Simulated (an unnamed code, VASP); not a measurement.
# Na8HF8 in two plane-wave programs, part 2 of 3

Wanted: the spread between two codes on one cell, functional and k mesh.  The structure shown is the end of the unnamed-code relaxation below.

VASP 6.6.1 and the unnamed code.

So far: Starting point; the unnamed code: relaxation, PBE.

**3. VASP: electric field gradients, PBE**

Level of this step: PBE; plane waves and PAW (Na_pv, F, H) (VASP).

The same cell, functional, mesh and smearing now go to VASP, with its own data sets and cutoff.

Lines of VASP's logs that name or quote its potential files are left out.

Input file INCAR:

```
SYSTEM = Na8HF8
PREC = Accurate
ENCUT = 520
EDIFF = 1E-06
NELM = 100
ISMEAR = -1
SIGMA = 0.02
LREAL = .FALSE.
ALGO = Normal
GGA = PE
NELECT = 112
NBANDS = 73
LORBIT = 11
LWAVE = .FALSE.
LCHARG = .FALSE.
NCORE = 4
ISIF = 2
LEFG = .TRUE.
LASPH = .TRUE.
```

Input file POSCAR:

```
Na8HF8
1.0
    4.6400000000      0.0000000000      4.6400000000
    4.6400000000      4.6400000000      0.0000000000
   -4.6400000000      4.6400000000      0.0000000000
Na F H
8 8 1
Direct
    0.9921479410      0.9928285694      0.9961836945
    0.9921810293      0.5144560678      0.9962074859
    0.4864497371      0.0066203921      0.0459780786
    0.4863464039      0.5064059005      0.9981908824
    0.9795428100      0.0209695165      0.4896338094
    0.9800012692      0.4985750704      0.4898426235
    0.4887351637      0.0054989394      0.4411157273
    0.4856285452      0.5067755667      0.4874734544
    0.4861084998      0.2716268142      0.2428356934
    0.4863019797      0.7417181587      0.2429389796
    0.9801524608      0.2596274421      0.2269929632
    0.9921286297      0.7536369069      0.2588751147
    0.4844294557      0.1839165849      0.7419804066
    0.4839206572      0.8317658429      0.7417139402
    0.9790986008      0.2601773359      0.7526768107
    0.9929757506      0.7532125741      0.7335723224
    0.4827010664      0.0082283174      0.7410580132
```

Input file KPOINTS:

```
Automatic mesh
0
Gamma
2 2 2
0 0 0
```

PAW data sets: Na_pv, F and H (PBE family, release 64).

Started as:

```
> mpirun -np 4 vasp_std
```

What it wrote:

```text
[banner, memory and clock lines left out]
running    4 mpi-ranks, on    1 nodes
 distrk:  each k-point on    4 cores,    1 groups
 distr:  one band on    4 cores,    1 groups

 POSCAR found type information on POSCAR NaF H
 POSCAR found :  3 types and      17 ions
|                                                                             |
|               ----> ADVICE to this user running VASP <----                  |
|                                                                             |
|     You have a (more or less) 'large supercell' and for larger cells it     |
|     might be more efficient to use real-space projection operators.         |
|     Therefore, try LREAL= Auto in the INCAR file.                           |
|     Mind: For very accurate calculation, you might also keep the            |
|     reciprocal projection scheme (i.e. LREAL=.FALSE.).                      |
|                                                                             |

 LDA part: xc-table for (Slater+PW92), standard interpolation
 POSCAR, INCAR and KPOINTS ok, starting setup
 FFT: planning ... GRIDC
 FFT: planning ... GRID_SOFT
 FFT: planning ... GRID
 WAVECAR not read
 entering main loop
       N       E                     dE             d eps       ncg     rms          rms(c)
DAV:   1     0.173570637354E+04    0.17357E+04   -0.55097E+04  1168   0.199E+03
DAV:   2     0.207701214152E+03   -0.15280E+04   -0.14412E+04  1296   0.587E+02
DAV:   3    -0.620936012566E+02   -0.26979E+03   -0.26439E+03  1233   0.245E+02
DAV:   4    -0.780150348026E+02   -0.15921E+02   -0.15763E+02  1368   0.611E+01
DAV:   5    -0.784244471075E+02   -0.40941E+00   -0.40882E+00  1319   0.106E+01BRMIX: very serious problems
 the old and the new charge density differ
 old charge density:   113.00000 new  112.00000
    0.145E+01
DAV:   6    -0.723108475759E+02    0.61136E+01   -0.20441E+01  1807   0.219E+01    0.477E+00
DAV:   7    -0.721947706863E+02    0.11608E+00   -0.63404E-01  1374   0.471E+00    0.302E+00
DAV:   8    -0.721462633608E+02    0.48507E-01   -0.26126E-01  1646   0.480E+00    0.482E-01
DAV:   9    -0.721526321794E+02   -0.63688E-02   -0.81506E-02  1406   0.141E+00    0.266E-01
DAV:  10    -0.721555173022E+02   -0.28851E-02   -0.90415E-03  1664   0.999E-01    0.166E-01
DAV:  11    -0.721553723193E+02    0.14498E-03   -0.25093E-03  1382   0.345E-01    0.106E-01
DAV:  12    -0.721552744079E+02    0.97911E-04   -0.13537E-03  1544   0.232E-01    0.346E-02
DAV:  13    -0.721552688328E+02    0.55751E-05   -0.20487E-04  1392   0.115E-01    0.147E-02
DAV:  14    -0.721552748950E+02   -0.60621E-05   -0.34461E-05  1352   0.319E-02    0.919E-03
DAV:  15    -0.721552739618E+02    0.93317E-06   -0.54723E-06  1279   0.206E-02
ion   1
     0.0000000    -0.0056474     0.0094069    -0.0902343     0.0094208     0.0001425
     0.0000330    -0.0056474     0.0094069    -0.0902343     0.0094208     0.0001425
     0.0000455    -0.0056474     0.0094069    -0.0902343     0.0094208     0.0001425
     0.0000627    -0.0056474     0.0094069    -0.0902343     0.0094208     0.0001425
     0.0000863    -0.0056474     0.0094069    -0.0902343     0.0094208     0.0001425

     0.0000000    -0.2737470     0.3170256    -4.3327526     0.3189388     0.0056214
     0.0000330    -0.2737467     0.3170253    -4.3327491     0.3189385     0.0056214
     0.0000455    -0.2737466     0.3170252    -4.3327470     0.3189384     0.0056214
     0.0000627    -0.2737464     0.3170249    -4.3327433     0.3189381     0.0056214
     0.0000863    -0.2737460     0.3170244    -4.3327371     0.3189377     0.0056213

ion   2
     0.0000000    -0.0057142    -0.0091282    -0.0916825    -0.0091131    -0.0002624
     0.0000330    -0.0057142    -0.0091282    -0.0916825    -0.0091131    -0.0002624
     0.0000455    -0.0057142    -0.0091282    -0.0916825    -0.0091131    -0.0002624
     0.0000627    -0.0057142    -0.0091282    -0.0916825    -0.0091131    -0.0002624
     0.0000863    -0.0057142    -0.0091282    -0.0916825    -0.0091131    -0.0002624

     0.0000000    -0.2767202    -0.3056236    -4.3956450    -0.3036230    -0.0102959
     0.0000330    -0.2767200    -0.3056233    -4.3956415    -0.3036228    -0.0102959
     0.0000455    -0.2767199    -0.3056232    -4.3956393    -0.3036227    -0.0102958
     0.0000627    -0.2767196    -0.3056229    -4.3956356    -0.3036224    -0.0102958
     0.0000863    -0.2767192    -0.3056225    -4.3956294    -0.3036220    -0.0102958

ion   3
     0.0000000     0.1259489    -0.0008651    -0.0698475     0.0007605    -0.0002075
     0.0000330     0.1259489    -0.0008651    -0.0698475     0.0007605    -0.0002075
     0.0000455     0.1259489    -0.0008651    -0.0698475     0.0007605    -0.0002075
     0.0000627     0.1259489    -0.0008651    -0.0698475     0.0007605    -0.0002075
[...]
0.0000000    -0.3407393    -0.3489104    -3.9317712    -0.3439500    -0.0117075
     0.0000330    -0.3407390    -0.3489101    -3.9317681    -0.3439497    -0.0117075
     0.0000455    -0.3407388    -0.3489100    -3.9317661    -0.3439495    -0.0117075
     0.0000627    -0.3407385    -0.3489097    -3.9317628    -0.3439492    -0.0117075
     0.0000863    -0.3407380    -0.3489092    -3.9317572    -0.3439488    -0.0117074

ion   7
     0.0000000     0.1262383     0.0023918    -0.0698069    -0.0025074     0.0003864
[...]
0.0000810     0.4379090    -0.0110863    -0.2069727    -0.0118536    -0.0040617

     0.0000000     1.1758032    -0.0536085    -0.2776426    -0.0518368    -0.0149180
     0.0000310     1.1758028    -0.0536085    -0.2776425    -0.0518368    -0.0149180
     0.0000427     1.1758025    -0.0536084    -0.2776425    -0.0518368    -0.0149180
     0.0000588     1.1758021    -0.0536084    -0.2776425    -0.0518367    -0.0149180
     0.0000810     1.1758014    -0.0536084    -0.2776424    -0.0518367    -0.0149180

ion  11
     0.0000000     0.1201561    -0.4864391    -1.3068237     0.4797063    -0.0081770
     0.0000310     0.1201561    -0.4864391    -1.3068237     0.4797063    -0.0081770
     0.0000427     0.1201561    -0.4864391    -1.3068236     0.4797063    -0.0081770
     0.0000588     0.1201561    -0.4864390    -1.3068236     0.4797063    -0.0081770
     0.0000810     0.1201561    -0.4864390    -1.3068236     0.4797063    -0.0081770

     0.0000000     0.4745969    -1.7201240    -5.1452744     1.6903566    -0.0313584
     0.0000310     0.4745968    -1.7201234    -5.1452725     1.6903560    -0.0313584
     0.0000427     0.4745966    -1.7201229    -5.1452711     1.6903556    -0.0313584
     0.0000588     0.4745964    -1.7201222    -5.1452689     1.6903549    -0.0313583
     0.0000810     0.4745961    -1.7201210    -5.1452652     1.6903537    -0.0313583

ion  12
     0.0000000     0.1355892    -0.4759863    -1.2528862     0.4791983     0.0071932
     0.0000310     0.1355892    -0.4759863    -1.2528862     0.4791983     0.0071932
     0.0000427     0.1355892    -0.4759863    -1.2528861     0.4791983     0.0071932
     0.0000588     0.1355892    -0.4759863    -1.2528861     0.4791983     0.0071932
     0.0000810     0.1355892    -0.4759863    -1.2528861     0.4791983     0.0071932

     0.0000000     0.5334701    -1.6711872    -4.9707275     1.6872245     0.0298364
     0.0000310     0.5334699    -1.6711866    -4.9707255     1.6872239     0.0298364
     0.0000427     0.5334698    -1.6711862    -4.9707243     1.6872235     0.0298364
     0.0000588     0.5334696    -1.6711855    -4.9707221     1.6872228     0.0298363
     0.0000810     0.5334692    -1.6711844    -4.9707185     1.6872216     0.0298363

ion  13
     0.0000000   -18.4509617    -0.2383674    11.3586267    -0.2663810     0.0165445
     0.0000310   -18.4509616    -0.2383674    11.3586266    -0.2663810     0.0165445
     0.0000427   -18.4509614    -0.2383674    11.3586265    -0.2663810     0.0165445
     0.0000588   -18.4509611    -0.2383674    11.3586263    -0.2663810     0.0165445
     0.0000810   -18.4509605    -0.2383673    11.3586260    -0.2663810     0.0165445

     0.0000000   -77.8534186    -0.9803636    48.0072530    -1.1002910     0.0685189
     0.0000310   -77.8533879    -0.9803632    48.0072341    -1.1002906     0.0685188
     0.0000427   -77.8533677    -0.9803629    48.0072216    -1.1002903     0.0685188
     0.0000588   -77.8533334    -0.9803625    48.0072005    -1.1002899     0.0685188
     0.0000810   -77.8532760    -0.9803618    48.0071650    -1.1002890     0.0685187

ion  14
     0.0000000   -18.6379534     0.2179412    11.4525692     0.1894352    -0.0146255
     0.0000310   -18.6379532     0.2179412    11.4525691     0.1894352    -0.0146255
     0.0000427   -18.6379530     0.2179412    11.4525690     0.1894352    -0.0146255
     0.0000588   -18.6379527     0.2179412    11.4525688     0.1894352    -0.0146255
     0.0000810   -18.6379521     0.2179412    11.4525684     0.1894352    -0.0146255

     0.0000000   -78.7135715     0.8922907    48.4535519     0.7702407    -0.0602030
     0.0000310   -78.7135404     0.8922904    48.4535328     0.7702404    -0.0602029
     0.0000427   -78.7135200     0.8922902    48.4535202     0.7702402    -0.0602029
     0.0000588   -78.7134853     0.8922898    48.4534989     0.7702398    -0.0602029
     0.0000810   -78.7134273     0.8922891    48.4534631     0.7702393    -0.0602029

ion  15
     0.0000000     0.1199459     0.4973621    -1.2807100    -0.5035863     0.0081127
     0.0000310     0.1199459     0.4973621    -1.2807100    -0.5035863     0.0081127
     0.0000427     0.1199459     0.4973621    -1.2807100    -0.5035863     0.0081127
     0.0000588     0.1199459     0.4973621    -1.2807100    -0.5035862     0.0081127
     0.0000810     0.1199459     0.4973621    -1.2807099    -0.5035862     0.0081127

     0.0000000     0.4764690     1.7578354    -5.0650294    -1.7854252     0.0315441
     0.0000310     0.4764688     1.7578347    -5.0650275    -1.7854245     0.0315441
     0.0000427     0.4764687     1.7578343    -5.0650262    -1.7854241     0.0315441
     0.0000588     0.4764685     1.7578336    -5.0650240    -1.7854233     0.0315441
     0.0000810     0.4764681     1.7578324    -5.0650203    -1.7854221     0.0315441

ion  16
     0.0000000     0.1327511     0.4927356    -1.2207708    -0.4892232    -0.0065615
     0.0000310     0.1327511     0.4927356    -1.2207708    -0.4892232    -0.0065615
     0.0000427     0.1327511     0.4927356    -1.2207708    -0.4892232    -0.0065615
     0.0000588     0.1327511     0.4927356    -1.2207708    -0.4892232    -0.0065615
     0.0000810     0.1327511     0.4927356    -1.2207707    -0.4892232    -0.0065615

     0.0000000     0.5254390     1.7382182    -4.8654021    -1.7207513    -0.0274753
     0.0000310     0.5254388     1.7382176    -4.8654002    -1.7207507    -0.0274753
     0.0000427     0.5254387     1.7382172    -4.8653990    -1.7207503    -0.0274753
     0.0000588     0.5254385     1.7382164    -4.8653969    -1.7207495    -0.0274753
     0.0000810     0.5254381     1.7382152    -4.8653933    -1.7207484    -0.0274752

ion  17
     0.0000000    10.2973398     0.0135695    -6.0061449     0.0143280    -0.0006366
     0.0000116    10.2973398     0.0135695    -6.0061449     0.0143280    -0.0006366
     0.0000158    10.2973398     0.0135695    -6.0061449     0.0143280    -0.0006366
     0.0000215    10.2973398     0.0135695    -6.0061449     0.0143280    -0.0006366
     0.0000293    10.2973398     0.0135695    -6.0061449     0.0143280    -0.0006366

     0.0000000    10.7716803     0.0141946    -6.2828142     0.0149880    -0.0006660
     0.0000116    10.7716803     0.0141946    -6.2828142     0.0149880    -0.0006660
     0.0000158    10.7716803     0.0141946    -6.2828142     0.0149880    -0.0006660
     0.0000215    10.7716803     0.0141946    -6.2828142     0.0149880    -0.0006660
     0.0000293    10.7716803     0.0141946    -6.2828142     0.0149880    -0.0006660

   1 F= -.72155274E+02 E0= -.72155274E+02  d E =-.727118E-11
```

(Continued in part 3 of 3.)

[Lines on the potential files, build, host, timing and source positions are cut from VASP's logs without a mark.]

[Logs are printed without paths, hosts, clocks, repeated set-up lines and the standing remarks that a program may print on its own settings, such as how far it seeks lower states.]

[Hosts, paths, dates, database ids (printed as entryN), source tags and the programs' standing remarks are cut or masked in the printed files.]
